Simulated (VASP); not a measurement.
# MnVAs (P4/nmm) in VASP: single point with PBEsol

Aim: the single point of MnVAs with PBEsol.

All numbers are computed with VASP 6.6.1; they aren't measurements. Logs are shortened: lines on timing, memory, paths and dates and some standing lists are left out, and cuts for length are marked.

**1. The cell of the first run**

Symmetry: P4/nmm, No. 129, tetragonal system. Conventional cell: a = 3.693 Å, b = 3.693 Å, c = 6.433 Å, α = 90.00°, β = 90.00°, γ = 90.00°. Mn (site symmetry 4mm) has 5 As at 2.42 to 2.66 Å and 4 V at 2.92 Å and 4 Mn at 3.24 Å within 3.3 Å. Within 3.4 Å of V (site symmetry -4m2) lie 4 As at 2.55 Å and 4 V at 2.61 Å and 4 Mn at 2.92 Å. Within 3.2 Å of As (site symmetry 4mm) lie 5 Mn at 2.42 to 2.66 Å and 4 V at 2.55 Å.

**2. Single point, PBEsol**

Contents of INCAR:

```
  ALGO = Normal
  EDIFF = 1E-6
  ENCUT = 500
  GGA = PS
  GGA_COMPAT = False
  ISIF = 2
  ISMEAR = 0
  LASPH = True
  LCHARG = False
  LREAL = False
  LWAVE = False
  NBANDS = 40
  NELM = 120
  PREC = Accurate
  SIGMA = 0.039
```

Contents of KPOINTS:

```
k-points
0
Gamma
  9 9 5
```

Contents of POSCAR:

```
MnVAs
1.0
    3.6930670000      0.0000000000      0.0000000000
    0.0000000000      3.6930670000      0.0000000000
    0.0000000000      0.0000000000      6.4326050000
Mn V As
2 2 2
Direct
    0.0000000000      0.5000000000      0.3510000000
    0.5000000000      0.0000000000      0.6490000000
    0.0000000000      0.0000000000      0.0000000000
    0.5000000000      0.5000000000      0.0000000000
    0.0000000000      0.5000000000      0.7270000000
    0.5000000000      0.0000000000      0.2730000000
```

Potentials or basis: VASP PAW PBE potentials, release 64 (Mn_pv, V_sv, As).

Started as:

```sh
cat potpaw_PBE.64/Mn_pv/POTCAR potpaw_PBE.64/V_sv/POTCAR potpaw_PBE.64/As/POTCAR > POTCAR
mpirun -np 1 vasp_std > vasp.out
```

OUTCAR:

```text
EDIFF = 1E-6
   ENCUT = 500
   GGA = PS
   ISIF = 2
   ISMEAR = 0
   LASPH = True
   LREAL = False
   NELM = 120
   PREC = Accurate

 ion  position               nearest neighbor table
   1  0.000  0.500  0.351-   5 2.42   6 2.66   6 2.66   6 2.66   6 2.66   3 2.92   4 2.92   4 2.92
                             3 2.92
   2  0.500  0.000  0.649-   6 2.42   5 2.66   5 2.66   5 2.66   5 2.66   3 2.92   3 2.92   4 2.92
                             4 2.92
   3  0.000  0.000  0.000-   5 2.55   6 2.55   5 2.55   6 2.55   4 2.61   4 2.61   4 2.61   4 2.61
                             2 2.92   1 2.92   2 2.92   1 2.92
   4  0.500  0.500  0.000-   5 2.55   6 2.55   6 2.55   5 2.55   3 2.61   3 2.61   3 2.61   3 2.61
                             1 2.92   2 2.92   2 2.92   1 2.92
   5  0.000  0.500  0.727-   1 2.42   3 2.55   4 2.55   3 2.55   4 2.55   2 2.66   2 2.66   2 2.66
                             2 2.66
   6  0.500  0.000  0.273-   2 2.42   3 2.55   4 2.55   4 2.55   3 2.55   1 2.66   1 2.66   1 2.66
                             1 2.66

  LATTYP: Found a simple tetragonal cell.
 ALAT       =     3.6930670000
 C/A-ratio  =     1.7418056591

  Lattice vectors:

 A1 = (   3.6930670000,   0.0000000000,   0.0000000000)
 A2 = (   0.0000000000,   3.6930670000,   0.0000000000)
 A3 = (   0.0000000000,   0.0000000000,   6.4326050000)

Analysis of symmetry for initial positions (statically):
=====================================================================
 Subroutine PRICEL returns:
 Original cell was already a primitive cell.

 Routine SETGRP: Setting up the symmetry group for a
 simple tetragonal supercell.

 Subroutine GETGRP returns: Found 16 space group operations
 (whereof  8 operations were pure point group operations)
 out of a pool of 16 trial point group operations.

The static configuration has the point symmetry D_2d.
 The point group associated with its full space group is D_4h.

Analysis of symmetry for dynamics (positions and initial velocities):
=====================================================================
 Subroutine PRICEL returns:
 Original cell was already a primitive cell.

 Routine SETGRP: Setting up the symmetry group for a
 simple tetragonal supercell.

 Subroutine GETGRP returns: Found 16 space group operations
 (whereof  8 operations were pure point group operations)
 out of a pool of 16 trial point group operations.

The dynamic configuration has the point symmetry D_2d.
 The point group associated with its full space group is D_4h.

 Subroutine INISYM returns: Found 16 space group operations
 (whereof  8 operations are pure point group operations),
 and found     1 'primitive' translations

----------------------------------------------------------------------------------------

                                     Primitive cell

  volume of cell :      87.7327

  direct lattice vectors                    reciprocal lattice vectors
     3.693067000  0.000000000  0.000000000     0.270777649  0.000000000  0.000000000
     0.000000000  3.693067000  0.000000000     0.000000000  0.270777649  0.000000000
     0.000000000  0.000000000  6.432605000     0.000000000  0.000000000  0.155458014

  length of vectors
     3.693067000  3.693067000  6.432605000     0.270777649  0.270777649  0.155458014

  position of ions in fractional coordinates (direct lattice)
     0.000000000  0.500000000  0.351000000
     0.500000000  0.000000000  0.649000000
     0.000000000  0.000000000  0.000000000
     0.500000000  0.500000000  0.000000000
     0.000000000  0.500000000  0.727000000
     0.500000000  0.000000000  0.273000000

  ion indices of the primitive-cell ions
   primitive index   ion index
                 1           1
                 2           2
                 3           3
                 4           4
                 5           5
                 6           6

----------------------------------------------------------------------------------------

 KPOINTS: k-points

Automatic generation of k-mesh.
 Grid dimensions read from file:
 generate k-points for:    9    9    5

 Generating k-lattice:

  Cartesian coordinates                     Fractional coordinates (reciprocal lattice)
     0.030086405  0.000000000  0.000000000     0.111111111  0.000000000  0.000000000
     0.000000000  0.030086405  0.000000000     0.000000000  0.111111111  0.000000000
     0.000000000  0.000000000  0.031091603     0.000000000  0.000000000  0.200000000

  Length of vectors
     0.030086405  0.030086405  0.031091603

  Shift w.r.t. Gamma in fractional coordinates (k-lattice)
     0.000000000  0.000000000  0.000000000

 Subroutine IBZKPT returns following result:
 ===========================================

 Found     45 irreducible k-points:

 Following reciprocal coordinates:
            Coordinates               Weight
  0.000000  0.000000  0.000000      1.000000
  0.111111  0.000000  0.000000      4.000000
  0.222222  0.000000  0.000000      4.000000
  0.333333  0.000000  0.000000      4.000000
  0.444444  0.000000  0.000000      4.000000
  0.111111  0.111111  0.000000      4.000000
[... 16 lines left out ...]
  0.333333  0.111111  0.200000     16.000000
  0.444444  0.111111  0.200000     16.000000
 [... further k-points ...]
   k-points           NKPTS =     45   k-points in BZ     NKDIM =     45   number of bands    NBANDS=     40
   number of dos      NEDOS =    301   number of ions     NIONS =      6
   total plane-waves  NPLWV =  37632
   dimension x,y,z NGX =    28 NGY =   28 NGZ =   48
   dimension x,y,z NGXF=    56 NGYF=   56 NGZF=   96
   ions per type =               2   2   2
   NGX,Y,Z   is equivalent  to a cutoff of  12.60, 12.60, 12.41 a.u.
   NGXF,Y,Z  is equivalent  to a cutoff of  25.21, 25.21, 24.81 a.u.
 SYSTEM =  unknown system
   PREC   = accura    normal or accurate (medium, high low for compatibility)
   ISTART =      0    job   : 0-new  1-cont  2-samecut
   ICHARG =      2    charge: 1-file 2-atom 10-const
   ISPIN  =      1    spin polarized calculation?
   LNONCOLLINEAR =      F non collinear calculations
   LSORBIT =      F    spin-orbit coupling
   LASPH  =      T    aspherical Exc in radial PAW
   ENCUT  =  500.0 eV  36.75 Ry    6.06 a.u.   6.73  6.73 11.73*2*pi/ulx,y,z
   NELM   =    120;   NELMIN=  2; NELMDL= -5     # of ELM steps
   EDIFF  = 0.1E-05   stopping-criterion for ELM
   LREAL  =      F    real-space projection
   EDIFFG = 0.1E-04   stopping-criterion for IOM
   NSW    =      0    number of steps for IOM
   IBRION =     -1    ionic relax: 0-MD 1-quasi-New 2-CG
   NFREE  =      0    steps in history (QN), initial steepest desc. (CG)
   ISIF   =      2    stress and relaxation
   ISYM   =      2    0-nonsym 1-usesym 2-fastsym
   POTIM  = 0.5000    time-step for ionic-motion
   TEBEG  =    0.0;   TEEND  =   0.0 temperature during run
   PSTRESS=    0.0 pullay stress
   NELECT =      62.0000    total number of electrons
   NUPDOWN=      -1.0000    fix difference up-down
   EMIN   =  10.00;   EMAX   =-10.00  energy-range for DOS
   EFERMI =   0.00;   METHOD = LEGACY
   ISMEAR =     0;   SIGMA  =   0.04  broadening in eV -4-tet -1-fermi 0-gaus
   EFERMI_NEDOS =   21; number of points for ismear=-14 and -15
   IALGO  =     38    algorithm
   IMIX   =      4    mixing-type and parameters
     AMIX     =   0.40;   BMIX     =  1.00
     AMIX_MAG =   1.60;   BMIX_MAG =  1.00
  volume/ion in A,a.u.               =      14.62        98.67
  Fermi-wavevector in a.u.,A,eV,Ry     =   1.458204  2.755606 28.930872  2.126359
  Thomas-Fermi vector in A             =   2.574916
   LORBIT       =      0    0 simple, 1 ext, 2 COOP (PROOUT), +10 PAW based schemes
   GGA     = PS    functional components
   LHFCALC =     F    Hartree Fock is set to
   AEXX    =    0.0000 exact exchange contribution
   IVDW    =     0    specifies the selected vdW correction
   LEPSILON=     F    determine dielectric tensor
   LRPA    =     F    only Hartree local field effects (RPA)
 non-spin polarized calculation
 Gauss-broadening in eV      SIGMA  =   0.04
  energy-cutoff  :      500.00
  volume of cell :       87.73
 maximum number of plane-waves:      2255
 NGX is ok and might be reduce to    28
   NGX = 13   NGY = 13   NGZ = 23

 number of electron      61.9999989 magnetization

 Free energy of the ion-electron system (eV)
  ---------------------------------------------------
  ext. energy  EPLUGINS =         0.00000000
  ---------------------------------------------------
  free energy    TOTEN  =       -49.28386301 eV

  energy without entropy =      -49.27699905  energy(sigma->0) =      -49.28043103

 E-fermi :   8.3384     XC(G=0): -12.2636

 val. band max:        8.3343195352   @ k =   0.4444   0.2222   0.4000
 cond. band min:       8.3539933147   @ k =   0.4444   0.1111   0.4000
 fundamental gap:      0.0196737795
 Fermi energy:         8.3383904353

 k-point     1 :       0.0000    0.0000    0.0000
  band No.  band energies     occupation
      1     -55.6915      2.00000
      2     -55.5299      2.00000
      3     -39.1940      2.00000
      4     -39.1940      2.00000
      5     -39.1809      2.00000
      6     -39.1809      2.00000
[... 32 lines left out ...]
     39      10.7209      0.00000
     40      11.0795      0.00000

 k-point     2 :       0.1111    0.0000    0.0000
  band No.  band energies     occupation
      1     -55.6866      2.00000
      2     -55.5347      2.00000
      3     -39.1945      2.00000
      4     -39.1935      2.00000
      5     -39.1830      2.00000
      6     -39.1812      2.00000
[... 32 lines left out ...]
     39      10.6001      0.00000
     40      11.3730      0.00000

 k-point     3 :       0.2222    0.0000    0.0000
  band No.  band energies     occupation
      1     -55.6724      2.00000
      2     -55.5486      2.00000
      3     -39.1957      2.00000
      4     -39.1922      2.00000
      5     -39.1870      2.00000
      6     -39.1821      2.00000
[... 853 lines left out ...]
  band No.  band energies     occupation
      1     -55.6481      2.00000
      2     -55.5722      2.00000
      3     -39.1969      2.00000
      4     -39.1921      2.00000
      5     -39.1901      2.00000
      6     -39.1833      2.00000
[... 32 lines left out ...]
     39      10.4155      0.00000
     40      10.9506      0.00000

 k-point    24 :       0.4444    0.1111    0.2000
  band No.  band energies     occupation
      1     -55.6232      2.00000
      2     -55.5968      2.00000
      3     -39.1968      2.00000
      4     -39.1951      2.00000
      5     -39.1877      2.00000
      6     -39.1854      2.00000
[... 32 lines left out ...]
     39      10.5826      0.00000
     40      10.7803      0.00000

 [... further k-points ...]

------------------------ aborting loop because EDIFF is reached ----------------------------------------

  FORCE on cell =-STRESS in cart. coord.  units (eV):
  Direction    XX          YY          ZZ          XY          YZ          ZX
  --------------------------------------------------------------------------------------
  -------------------------------------------------------------------------------------
  Total      -11.0011455    -11.0011455     -9.6853748      0.0000000      0.0000000      0.0000000
  in kB     -200.9033759   -200.9033759   -176.8747161      0.0000000      0.0000000      0.0000000
  external PRESSURE =    -192.8938226 kB  Pullay stress =       0.0000000 kB

 VOLUME and BASIS-vectors are now :
 -----------------------------------------------------------------------------
  energy-cutoff  :      500.00
  volume of cell :       87.73
      direct lattice vectors                 reciprocal lattice vectors
     3.693067000  0.000000000  0.000000000     0.270777649  0.000000000  0.000000000
     0.000000000  3.693067000  0.000000000     0.000000000  0.270777649  0.000000000
     0.000000000  0.000000000  6.432605000     0.000000000  0.000000000  0.155458014

 POSITION                                       TOTAL-FORCE (eV/Angst)
 -----------------------------------------------------------------------------------
      0.00000      1.84653      2.25784        -0.000000      0.000000     -0.683580
      1.84653      0.00000      4.17476         0.000000      0.000000      0.683580
      0.00000      0.00000      0.00000        -0.000000     -0.000000      0.000000
      1.84653      1.84653      0.00000         0.000000      0.000000      0.000000
      0.00000      1.84653      4.67650        -0.000000      0.000000     -1.564120
      1.84653      0.00000      1.75610        -0.000000      0.000000      1.564120
 -----------------------------------------------------------------------------------
    total drift:                                0.000000      0.000000     -0.000000

  FREE ENERGIE OF THE ION-ELECTRON SYSTEM (eV)
  ---------------------------------------------------
  free  energy   TOTEN  =       -49.2838630052 eV

  energy  without entropy=      -49.2769990513  energy(sigma->0) =      -49.28043103
```

Wall time 2.5 min (1 thread of Intel Xeon 8481C, shared host); peak memory 0.27 GiB.

What came out:

| Property | Result |
| --- | --- |
| Free energy | -49.2839 eV |
| Pressure | -19.3 GPa |
| Largest force | 1.564 eV/Å |
| Band gap on the k mesh | zero (bands 31 and 32 overlap by 0.22 eV) |

Forces on the atoms (eV/Å):
```
Mn   0.000  0.000 -0.684
Mn   0.000  0.000  0.684
V    0.000  0.000  0.000
V    0.000  0.000  0.000
As   0.000  0.000 -1.564
As   0.000  0.000  1.564
```

Caveat: the cell stands under tension; the PAW data sets were made with another functional, which shifts forces and pressure a little; the run has no spin polarisation.
